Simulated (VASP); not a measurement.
# TlIO3 (R3m) in VASP: further runs, part 3 of 3

VASP 6.6.1.

## 6. Relaxation of cell and atoms, PBEsol

This run uses another cell than the first one, of 18.26 Å³/atom.

The input, INCAR:

```
SYSTEM = TlIO3
ALGO = Normal
EDIFF = 1E-7
EDIFFG = -0.05
ENCUT = 600
GGA = PS
IBRION = 2
ISIF = 3
ISMEAR = 0
LASPH = .True.
LCHARG = .False.
LREAL = .False.
LWAVE = .False.
NELM = 60
NSW = 100
PREC = Accurate
SIGMA = 0.1
```

The input, KPOINTS:

```
k-points
0
Gamma
  6 6 6
  0 0 0
```

The input, POSCAR:

```
TlIO3
1.0
    3.1507925805      1.8191109445      2.6554335853
   -3.1507925805      1.8191109445      2.6554335853
    0.0000000000     -3.6382218890      2.6554335853
Tl I O
1 1 3
Direct
    0.0087508500      0.0087508500      0.0087508500
    0.5018673300      0.5018673300      0.5018673300
    0.9032876500      0.4618970900      0.4618970900
    0.4618970900      0.9032876500      0.4618970900
    0.4618970900      0.4618970900      0.9032876500
```

Potentials or basis: VASP PAW PBE potentials, release 64 (Tl_d, I, O).

Run with:

```sh
$ cat potpaw_PBE.64/Tl_d/POTCAR potpaw_PBE.64/I/POTCAR potpaw_PBE.64/O/POTCAR > POTCAR
$ mpirun -np 1 vasp_std > vasp.out
```

OUTCAR:

```text
SYSTEM = TlIO3
   EDIFF = 1E-7
   EDIFFG = -0.05
   ENCUT = 600
   GGA = PS
   IBRION = 2
   ISIF = 3
   ISMEAR = 0
   LASPH = .True.
   LREAL = .False.
   NELM = 60
   NSW = 100
   PREC = Accurate

 ion  position               nearest neighbor table
   1  0.009  0.009  0.009-   5 2.94   4 2.94   3 2.94
   2  0.502  0.502  0.502-   5 1.82   4 1.82   3 1.82   5 2.72   4 2.72   3 2.72
   3  0.903  0.462  0.462-   2 1.82   2 2.72   1 2.94
   4  0.462  0.903  0.462-   2 1.82   2 2.72   1 2.94
   5  0.462  0.462  0.903-   2 1.82   2 2.72   1 2.94

  LATTYP: Found a trigonal (rhomboedric) cell.
 ALAT       =     4.5042186936
 COS(alpha) =     0.0213425950

  Lattice vectors:

[... 184 lines left out ...]

  energy without entropy =      -22.84039131  energy(sigma->0) =      -22.84039131

------------------------ aborting loop because EDIFF is reached ----------------------------------------

  FORCE on cell =-STRESS in cart. coord.  units (eV):
  Direction    XX          YY          ZZ          XY          YZ          ZX
  --------------------------------------------------------------------------------------
  -------------------------------------------------------------------------------------
  Total        0.3723304      0.3723304      0.0155987      0.0000000     -0.0000000      0.0000000
  in kB        6.5324085      6.5324085      0.2736733      0.0000000     -0.0000000      0.0000000
  external PRESSURE =       4.4461634 kB  Pullay stress =       0.0000000 kB
[... 1409 lines left out ...]
--------------------------------------- Ionic step        5  -------------------------------------------

 number of electron      37.9999993 magnetization

 Free energy of the ion-electron system (eV)
  ---------------------------------------------------
  ext. energy  EPLUGINS =         0.00000000
  ---------------------------------------------------
  free energy    TOTEN  =       -22.87148932 eV

  energy without entropy =      -22.87148932  energy(sigma->0) =      -22.87148932

 E-fermi :   3.8835     XC(G=0): -10.0031

 val. band max:        3.4380952889   @ k =   0.5000   0.5000   0.5000
 cond. band min:       5.7863850732   @ k =   0.5000   0.5000   0.5000
 fundamental gap:      2.3482897843
 Fermi energy:         3.8834507667
[... 656 lines left out ...]
  FREE ENERGIE OF THE ION-ELECTRON SYSTEM (eV)
  ---------------------------------------------------
  free  energy   TOTEN  =       -22.8714893241 eV

  energy  without entropy=      -22.8714893241  energy(sigma->0) =      -22.87148932

 reached required accuracy - stopping structural energy minimisation
```

CONTCAR:

```text
TlIO3
   1.00000000000000
     3.1119420405683953    1.7966805748127836    2.6138232889024238
    -3.1119420405683953    1.7966805748127836    2.6138232889024238
     0.0000000000000000   -3.5933611496255673    2.6138232889024238
  Tl              I               O
     1     1     3
Direct
     0.0092962401474333    0.0092962401474333    0.0092962401474333
     0.4985914981259806    0.4985914981259806    0.4985914981259806
     0.9098682703953253    0.4599720006656333    0.4599720006656335
     0.4599720006656333    0.9098682703953253    0.4599720006656335
     0.4599720006656335    0.4599720006656335    0.9098682703953250

  0.00000000E+00  0.00000000E+00  0.00000000E+00
  0.00000000E+00  0.00000000E+00  0.00000000E+00
  0.00000000E+00  0.00000000E+00  0.00000000E+00
  0.00000000E+00  0.00000000E+00  0.00000000E+00
  0.00000000E+00  0.00000000E+00  0.00000000E+00
```

It took 8.2 min on 1 thread of Oxide Virtual Turin-like, shared host; peak memory 0.24 GiB.

What came out:

```yaml
Free_energy: -22.8715 eV
Relaxed_volume: 17.54 Å³/atom
Relaxed_cell: a = 4.443 Å, b = 4.443 Å, c = 4.443 Å, α = 88.91°, β = 88.91°, γ = 88.91°
Space_group_after_relaxing_to_0.1_Å: R3m (No. 160)
Energy_gained_by_relaxing: 6.2 meV/atom
Ionic_steps: 5
Pressure_after_relaxing: 0.1 GPa
Largest_force_after_relaxing: 0.049 eV/Å
Band_gap_on_the_k_mesh: 2.35 eV
```

Forces on the atoms (eV/Å):
```
Tl   0.000  0.000 -0.044
I    0.000  0.000  0.000
O    0.040  0.023  0.015
O   -0.040  0.023  0.015
O    0.000 -0.047  0.015
```

Step by step:
| step | energy change (eV) | largest force (eV/Å) | pressure (GPa) | volume (Å³) |
| --- | --- | --- | --- | --- |
| 1 | 0.0000 | 0.7227 | 0.44 | 91.32 |
| 2 | 0.0286 | 1.3202 | -4.12 | 91.99 |
| 3 | -0.0116 | 0.0985 | -1.22 | 91.55 |
| 4 | -0.0230 | 0.0770 | -0.80 | 90.08 |
| 5 | -0.0311 | 0.0489 | 0.06 | 87.69 |

Final structure:
```
CELL_PARAMETERS angstrom
3.11194 1.79668 2.61382
-3.11194 1.79668 2.61382
0.00000 -3.59336 2.61382
ATOMIC_POSITIONS crystal
Tl 0.00930 0.00930 0.00930
I 0.49859 0.49859 0.49859
O 0.90987 0.45997 0.45997
O 0.45997 0.90987 0.45997
O 0.45997 0.45997 0.90987
```

Caveat: the PAW data sets were made with another functional, which shifts forces and pressure a little; spin-orbit coupling is left out, which moves the levels of the heavy elements; the relaxation stopped at a loose force limit of 0.05 eV/Å, so its end isn't a converged minimum. A k mesh can miss the band edges.

## 7. Summary

```tsv
task	cell	cutoff (eV)	smearing	gap on the mesh (eV)	pressure (GPa)	relaxed volume (Å³/atom)	largest force (eV/Å)
single point	a = 4.457 Å, angles 88.5°, 5 atoms, atomic positions A	520	gaussian 0.02 eV	2.32	-0.2	-	0.08
single point	a = 4.463 Å, angles 88.4°, 5 atoms, atomic positions B	520	gaussian 0.1 eV	2.34	-0.2	-	0.05
single point	a = 4.504 Å, angles 88.8°, 5 atoms, atomic positions C	520	gaussian 0.1 eV	2.70	0.5	-	0.73
relaxation of cell and atoms	relaxed from a = 4.463 Å, angles 88.4°, 5 atoms, atomic positions B	600	gaussian 0.02 eV	2.30	0.0	17.44	-
relaxation of cell and atoms	relaxed from a = 4.504 Å, angles 88.8°, 5 atoms, atomic positions C	600	gaussian 0.1 eV	2.35	0.1	17.54	0.05
```

Alike in all rows: level PBEsol; potentials or basis VASP PAW PBE potentials, release 64 (Tl_d, I, O); no spin polarisation; k mesh 6 × 6 × 6.

Caveats: the PAW data sets were made with another functional, which shifts forces and pressure a little; spin-orbit coupling is left out, which moves the levels of the heavy elements; the relaxation stopped at a loose force limit of 0.05 eV/Å, so its end isn't a converged minimum (at least some runs).

Total energies depend on the potentials used, so only differences within one code and one set of settings carry meaning.
